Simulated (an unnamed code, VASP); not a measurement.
# Al2O3 (partly crystallised Al2O3) in two plane-wave programs

One calculation is typed for both programs; each brings its own data sets. How far apart do they land? The cell is taken from a series of runs on this material, whose earlier steps may have relaxed, scaled, displaced or heated it; both programs get it as it stands.

Main program and level: unnamed code; plane waves, with VASP 6.6.1 beside it; PBE.

## Step 1: Set-up

The cell holds 155 atoms: 62 Al and 93 O. Cell: a = 11.199 Å, b = 11.006 Å, c = 11.904 Å, α = 87.5°, β = 90.1°, γ = 93.6°. As first built, before any earlier steps moved the atoms or strained the cell (in the runner's words): 155 atoms (62 Al, 93 O) placed at random at 3.6 g/cm^3, melted at 5000 K for 10 ps at fixed volume with the Morse and Coulomb pair potential with partial charges (Pedone, Malavasi, Menziani, Cormack and Segre, J. Phys. Chem. B 110, 11780 (2006)). Quenched from 5000 K to 300 K at 20 K/ps and fixed volume, held 5 ps, then minimised at fixed cell.

## Step 2: unnamed code: single point, PBE

The unnamed code runs on its PAW soft_1 files.

A single point takes one fixed geometry, so differences don't come from the geometry; what else differs is listed under the comparison.

input.yaml

```yaml
crystal:
  lattice:
    - [11.19385, -0.34796, -0.00856]
    - [-0.34796, 10.99734, 0.24631]
    - [-0.00856, 0.24631, 11.90181]
  atoms:
    - { symbol: Al, position: [0.27093, 0.78579, 0.2634] }
    - { symbol: Al, position: [0.60728, 0.65892, 0.36196] }
    - { symbol: Al, position: [0.83733, 0.15184, 0.60355] }
    - { symbol: Al, position: [0.99559, 0.81556, 0.48934] }
    - { symbol: Al, position: [0.53852, 0.49511, 0.58429] }
    - { symbol: Al, position: [0.41812, 0.46189, 0.13776] }
    - { symbol: Al, position: [0.76241, 0.26805, 0.911] }
    - { symbol: Al, position: [0.12076, 0.04509, 0.12958] }
    - { symbol: Al, position: [0.47092, 0.1121, 0.86493] }
    - { symbol: Al, position: [0.95526, 0.39254, 0.77031] }
    - { symbol: Al, position: [0.97447, 0.67168, 0.78103] }
    - { symbol: Al, position: [0.81998, 0.65191, 0.60983] }
    - { symbol: Al, position: [0.59916, 0.59814, 0.00695] }
    - { symbol: Al, position: [0.3631, 0.54264, 0.44959] }
    - { symbol: Al, position: [0.67136, 0.52123, 0.77035] }
    - { symbol: Al, position: [0.15761, 0.97961, 0.37723] }
    - { symbol: Al, position: [0.88864, 0.04906, 0.3292] }
    - { symbol: Al, position: [0.81601, 0.40988, 0.59851] }
    - { symbol: Al, position: [0.49402, 0.75765, 0.14536] }
    - { symbol: Al, position: [0.47731, 0.3672, 0.88334] }
    - { symbol: Al, position: [0.65379, 0.00703, 0.74291] }
    - { symbol: Al, position: [0.93293, 0.04304, 0.85393] }
    - { symbol: Al, position: [0.18652, 0.18567, 0.81168] }
    - { symbol: Al, position: [0.55267, 0.75775, 0.61915] }
    - { symbol: Al, position: [0.5637, 0.24557, 0.11253] }
    - { symbol: Al, position: [0.84307, 0.89235, 0.64979] }
    - { symbol: Al, position: [0.09937, 0.0449, 0.62679] }
    - { symbol: Al, position: [0.18976, 0.45812, 0.86179] }
    - { symbol: Al, position: [0.77216, 0.26183, 0.36302] }
    - { symbol: Al, position: [0.30149, 0.68301, 0.99898] }
[... 119 atom lines left out ...]
    - { symbol: O, position: [0.5254, 0.12204, 0.20842] }
    - { symbol: O, position: [0.3029, 0.55613, 0.10343] }
    - { symbol: O, position: [0.13363, 0.40261, 0.23221] }
    - { symbol: O, position: [0.31111, 0.06445, 0.10577] }
    - { symbol: O, position: [0.99838, 0.16464, 0.58139] }
    - { symbol: O, position: [0.6708, 0.62997, 0.87429] }
kpoints:
  mp_grid: { grid: [1, 1, 1] }
hamiltonian:
  xc: pbe
  pseudopotentials: { kind: paw, paw: { folder: soft_1 } }
scf:
  occupations: { method: fixed }
output:
  forces: true
  stress: true
  populations: true
  dos:
    method: { smearing: { sigma: 0.08 } }
    de: 0.1
    projected: { site_lists: { Al: [Al], O: [O] } }
  eigenvalues: true
  write_density: true
  write_potential: true
  volumetric_format: npy
```

Launch:

```sh
> dft run input.yaml --threads 4 --pin off --max-ram 8192MiB --backend cpu --events-out ev --progress --plain --runs-dir out
```

Numbers of over 12 decimals in the logs are rounded to 6 here.

The log of the run:

```text
Engine: dft, x86_64-unknown-linux-gnu
Pseudopotentials: kind: paw
Pseudopotential: Al, paw, valence charge 3, recommended cutoff 420 eV (normal), soft_1/Al.paw
Pseudopotential: O, paw, valence charge 6, recommended cutoff 420 eV (normal), soft_1/O.paw
Functional definition: PBE
  parameter kappa = 0.804
  parameter beta = 0.066725
  exchange = pbe_x(kappa = kappa, mu = beta*pi^2/3)
  correlation = pbe_c(beta = beta)
Crystal: 155 atoms, lattice volume = 1463.024 Å³
Basis set: ecut = 420 eV, 28609 PW (Γ), exchange–correlation on 150×150×160 points (8 copies of the dense FFT grid, shifted against one another)
Bands: 527, of which v1, the nominal top of the filled ones, is band 372 counted from 1 (371 counted from 0)
Symmetry: 1 space group operations
Space group: P1 (ITA 1), of the structure as read, at distance tolerance 1.1e-4 Å
k-points: 1
Non-local potential: Al, projectors of the file, l = 0: 2, l = 1: 2, l = 2: 1
Non-local potential: O, projectors of the file, l = 0: 2, l = 1: 2, l = 2: 1
PAW form: soft (Blöchl's): semilocal exchange-correlation on the pseudo side does not see the compensation charge
PAW one-centre angular grid: Al, 110 points (default); XC on 64 Gauss nodes
PAW one-centre angular grid: O, 110 points (default); XC on 64 Gauss nodes
Initial density: superposition of atomic densities (chi_scale 0.1, normalization cell, long waves kept (reshape's long-wave potential 0.08 eV rms))
Initial wavefunctions: pseudopotential atomic-orbital guess
Functional: x = pbe(κ = 0.804, μ = 0.219515), c = pbe(β = 0.066725)
SCF iter   1: F=—  HF=-86379.139102 eV  |F-HF|=—  |Δ(HF+E_count)|=         —  Δρ=1.29e-1  dr2=2.38e2  ethr=3.10e-3  ⟨swp⟩=5.0  Hψ=1792  notcnv=0  defer=152
preconditioner: auto → Resta (q_TF=auto, 2.438 Å⁻¹)  ε∞=3.3  [insulator: Δε(μ)=5.713 eV  Ē_g=17.544 eV  n_scr=364 (ndim 8)  ℏωp=26.5 eV  f_vac=0.000  ε∞_Penn≈3.3]
SCF iter   2: F=—  HF=-86317.092343 eV  |F-HF|=—  |Δ(HF+E_count)|=    6.20e1  Δρ=4.40e-2  dr2=1.47e1  ethr=3.10e-3  ⟨swp⟩=3.0  Hψ=987  notcnv=0  defer=153
SCF iter   3: F=—  HF=-86315.065783 eV  |F-HF|=—  |Δ(HF+E_count)|=    2.03e0  Δρ=2.22e-2  dr2=4.61e0  ethr=1.98e-3  ⟨swp⟩=2.0  Hψ=609  notcnv=0  defer=153
SCF iter   4: F=—  HF=-86314.908256 eV  |F-HF|=—  |Δ(HF+E_count)|=   1.58e-1  Δρ=3.56e-3  dr2=1.29e-1  ethr=6.20e-4  ⟨swp⟩=4.0  Hψ=753  notcnv=0  defer=153
SCF iter   5: F=—  HF=-86314.905196 eV  |F-HF|=—  |Δ(HF+E_count)|=   3.06e-3  Δρ=1.29e-3  dr2=1.55e-2  ethr=1.73e-5  ⟨swp⟩=3.0  Hψ=745  notcnv=0  defer=153
SCF iter   6: F=—  HF=-86314.918835 eV  |F-HF|=—  |Δ(HF+E_count)|=   1.36e-2  Δρ=3.58e-4  dr2=1.61e-3  ethr=2.08e-6  ⟨swp⟩=2.0  Hψ=893  notcnv=0  defer=153
SCF iter   7: F=—  HF=-86314.920203 eV  |F-HF|=—  |Δ(HF+E_count)|=   1.37e-3  Δρ=2.02e-4  dr2=4.76e-4  ethr=2.16e-7  ⟨swp⟩=2.0  Hψ=754  notcnv=0  defer=153
SCF iter   8: F=—  HF=-86314.920246 eV  |F-HF|=—  |Δ(HF+E_count)|=   4.36e-5  Δρ=3.69e-5  dr2=2.14e-5  ethr=6.39e-8  ⟨swp⟩=2.0  Hψ=741  notcnv=0  defer=148
SCF iter   9: F=—  HF=-86314.918750 eV  |F-HF|=—  |Δ(HF+E_count)|=   1.50e-3  Δρ=2.47e-5  dr2=6.38e-6  ethr=2.87e-9  ⟨swp⟩=2.0  Hψ=899  notcnv=0  defer=148
SCF iter  10: F=—  HF=-86314.918749 eV  |F-HF|=—  |Δ(HF+E_count)|=   3.01e-7  Δρ=6.79e-6  dr2=4.72e-7  ethr=8.57e-10  ⟨swp⟩=2.0  Hψ=705  notcnv=0  defer=148
SCF iter  11: F=-86314.918750 eV  HF=-86314.918750 eV  |F-HF|=1.36e-8  |Δ(HF+E_count)|=   3.47e-7  Δρ=2.20e-6  dr2=5.97e-8  ethr=1.34e-11  ⟨swp⟩=29.0  Hψ=5212  notcnv=0
SCF 1 converged in 11 iterations: F = -86314.918750 eV  dr2 = 5.97e-8
  greatest PAW one-centre occupation: 0.865 electrons in one spin orbital (limit 2), on the O atom at site 78 (counted from 0), in its partial waves of l = 0
SCF converged after 11 iterations
Free energy (F): -86314.918750 eV
Harris-Foulkes:  -86314.918750 eV  (|F-HF|=1.36e-8)
Internal energy: -86314.918750 eV  (E = F + TS)
E sigma→0 (E₀):  -86314.918750 eV
Fermi energy:    7.230262 eV
--- Per-component energies (eV) ---
  E_band       = 136.111083
  E_kinetic    = 17556.828230
  E_local      = -33663.500335  (includes V_loc(G=0)·N_el)
  E_nonlocal   = 5438.687305
  E_hartree    = 12803.881644
  E_xc         = -9135.974031
  E_vxc        = -10496.221145  (∫ρ·V_xc dr)
  E_paw        = -44284.675156  (= ΣΔE_a)
  E_vpaw       = -4307.496168  (= ΣTr[D̂ρ^β])
  E_aug_tail   = 0.073137  (compensation charges beyond the density's cutoff)
  E_ewald      = -35030.239544
  E_smearing   = -0.000000  (= −TS)
  E_closure    = -0.000000  (closes the sum)
  Σ components = -86314.918750   (vs F -86314.918750, Δ=0.00e0)
--- Forces (eV/Å), atoms counted from 1 ---
  atom   1  Al     0.00205684    -0.00138670     0.00062690
  atom   2  Al     0.00130873     0.00283984     0.00215645
  atom   3  Al    -0.00139685    -0.00067386     0.00145440
  atom   4  Al     0.00056180    -0.00077555    -0.00600669
[...]
0.002534      -0.009310      -0.005737
       -0.009309      -0.003023       0.012080
       -0.005742       0.012075       0.041549
  P = ⅓ Tr σ = 0.0137 GPa (0.137 kbar)
--- Band table (eV) ---
  k-point 0: bands = [... 368 lower, 6.9506, 7.0911, 7.1396, 7.2303, 11.2294, 12.8634, 13.0606, 13.1419, ... 151 higher]
--- Löwdin populations: 155 sites ---
  site symbol       q [e]
     0     Al      1.6777
     1     Al      1.6338
     2     Al      1.7396
     3     Al      1.7168
     4     Al      1.7322
     5     Al      1.7281
     6     Al      1.7141
     7     Al      1.7154
     8     Al      1.7400
     9     Al      1.7289
    10     Al      1.6945
    11     Al      1.7325
    12     Al      1.6976
    13     Al      1.7515
    14     Al      1.6924
    15     Al      1.7235
    16     Al      1.7387
    17     Al      1.7215
    18     Al      1.6890
    19     Al      1.7351
    20     Al      1.7523
    21     Al      1.6228
    22     Al      1.6894
    23     Al      1.7082
[...]
147      O      6.7841
   148      O      6.8225
   149      O      6.8203
   150      O      6.8362
   151      O      6.7873
   152      O      6.8077
   153      O      6.8230
   154      O      6.8300
  spilling = 0.007867 (of n_electrons = 744.000000)
```

It took 23 s on 4 threads of Intel Xeon Platinum 8488C (Sapphire Rapids), shared host; peak memory 2.3 GiB.

## Step 3: VASP: single point, PBE

The same cell, functional and mesh now go to VASP, with its own data sets.

Lines of VASP's logs that name or quote its potential files are left out.

INCAR

```
SYSTEM = Al2O3
PREC = Accurate
ENCUT = 600
EDIFF = 1E-06
NELM = 120
ISMEAR = 0
SIGMA = 0.01
LREAL = Auto
ALGO = Normal
GGA = PE
NBANDS = 480
LORBIT = 11
LWAVE = .FALSE.
LCHARG = .FALSE.
ISIF = 2
LASPH = .TRUE.
GGA_COMPAT = .FALSE.
EFERMI = MIDGAP
```

POSCAR

```
Al2O3
1.0
   11.1938500000     -0.3479600000     -0.0085600000
   -0.3479600000     10.9973400000      0.2463100000
   -0.0085600000      0.2463100000     11.9018100000
Al O
62 93
Direct
    0.2709300000      0.7857900000      0.2634000000
    0.6072800000      0.6589200000      0.3619600000
    0.8373300000      0.1518400000      0.6035500000
    0.9955900000      0.8155600000      0.4893400000
    0.5385200000      0.4951100000      0.5842900000
    0.4181200000      0.4618900000      0.1377600000
    0.7624100000      0.2680500000      0.9110000000
    0.1207600000      0.0450900000      0.1295800000
    0.4709200000      0.1121000000      0.8649300000
    0.9552600000      0.3925400000      0.7703100000
    0.9744700000      0.6716800000      0.7810300000
    0.8199800000      0.6519100000      0.6098300000
    0.5991600000      0.5981400000      0.0069500000
    0.3631000000      0.5426400000      0.4495900000
    0.6713600000      0.5212300000      0.7703500000
    0.1576100000      0.9796100000      0.3772300000
    0.8886400000      0.0490600000      0.3292000000
    0.8160100000      0.4098800000      0.5985100000
    0.4940200000      0.7576500000      0.1453600000
    0.4773100000      0.3672000000      0.8833400000
    0.6537900000      0.0070300000      0.7429100000
    0.9329300000      0.0430400000      0.8539300000
    0.1865200000      0.1856700000      0.8116800000
    0.5526700000      0.7577500000      0.6191500000
    0.5637000000      0.2455700000      0.1125300000
    0.8430700000      0.8923500000      0.6497900000
    0.0993700000      0.0449000000      0.6267900000
    0.1897600000      0.4581200000      0.8617900000
    0.7721600000      0.2618300000      0.3630200000
    0.3014900000      0.6830100000      0.9989800000
[... 119 atom lines left out ...]
    0.5254000000      0.1220400000      0.2084200000
    0.3029000000      0.5561300000      0.1034300000
    0.1336300000      0.4026100000      0.2322100000
    0.3111100000      0.0644500000      0.1057700000
    0.9983800000      0.1646400000      0.5813900000
    0.6708000000      0.6299700000      0.8742900000
```

KPOINTS

```
Automatic mesh
0
Gamma
1 1 1
0 0 0
```

Potentials, in the order of the species: Al and O (PBE family, release 64).

Launch:

```sh
> export OMP_NUM_THREADS=3
> mpirun -np 1 vasp_gam
```

The log of the run:

```text
[banner, memory and clock lines left out]
running    1 mpi-ranks, on    1 nodes
[...]
Offloading initialized ...    1 GPUs detected
[...]
LDA part: xc-table for (Slater+PW92), standard interpolation
 POSCAR, INCAR and KPOINTS ok, starting setup
[...]
entering main loop
       N       E                     dE             d eps       ncg     rms          rms(c)
DAV:   1     0.681906331685E+04    0.68191E+04   -0.48383E+05   968   0.175E+03
DAV:   2    -0.718507549927E+03   -0.75376E+04   -0.72831E+04  1192   0.389E+02
DAV:   3    -0.127408421497E+04   -0.55558E+03   -0.55183E+03  1144   0.109E+02
DAV:   4    -0.128357208965E+04   -0.94879E+01   -0.94530E+01  1136   0.158E+01
[...]
DAV:  17    -0.114500051582E+04    0.21010E-05   -0.16713E-05  1152   0.108E-02    0.926E-03
DAV:  18    -0.114500051550E+04    0.32116E-06   -0.11122E-05  1072   0.592E-03    0.384E-03
DAV:  19    -0.114500051497E+04    0.52775E-06   -0.14072E-06   624   0.256E-03
   1 F= -.11450005E+04 E0= -.11450005E+04  d E =0.000000E+00
```

Parts of OUTCAR (step 3):

```text
  FREE ENERGIE OF THE ION-ELECTRON SYSTEM (eV)
  ---------------------------------------------------
  free  energy   TOTEN  =     -1145.0005149691 eV

  energy  without entropy=    -1145.0005149691  energy(sigma->0) =    -1145.00051497
```

The run ends at a pressure of -0.32 GPa, with forces up to 0.029 eV/Å.

## Step 4: Comparison

Known differences besides the potentials themselves: fixed occupations in the unnamed code, narrow Gaussian smearing in VASP; the cutoff is 420 eV in the unnamed code and 600 eV in VASP (PREC = Accurate, projectors in real space). Total energies have different zeros and are not compared.

Both answers:

| quantity | unnamed code | VASP | difference |
| --- | --- | --- | --- |
| pressure (GPa) | 0.01 | -0.32 | +0.34 |
| gap on the k mesh (eV) | 3.999 | 3.982 | +0.017 |

The largest component of a force difference here is 27 meV/Å. A gap on the mesh is an upper bound, since the band edges may lie between its points.

## Step 5: Outcome

* difference in gap on the k mesh (single point, PBE): 0.017 eV
* r.m.s. force difference (single point, PBE): 6.8 meV/Å

In words: The r.m.s. force difference is 6.8 meV/Å (single point, PBE), within the 12 meV/Å picked in this series as the mark of a large difference. How closely two codes agree says nothing of how well the functional describes the real material.

[Lines on the potential files, build, host, timing and source positions are cut from VASP's logs without a mark.]

[Logs are printed without paths, hosts, clocks, repeated set-up lines and the standing remarks that a program may print on its own settings, such as how far it seeks lower states.]

[Hosts, paths, dates, database ids (printed as entryN), source tags and the programs' standing remarks are cut or masked in the printed files.]

[VASP runs that did not converge can be left out without a line of their own.]
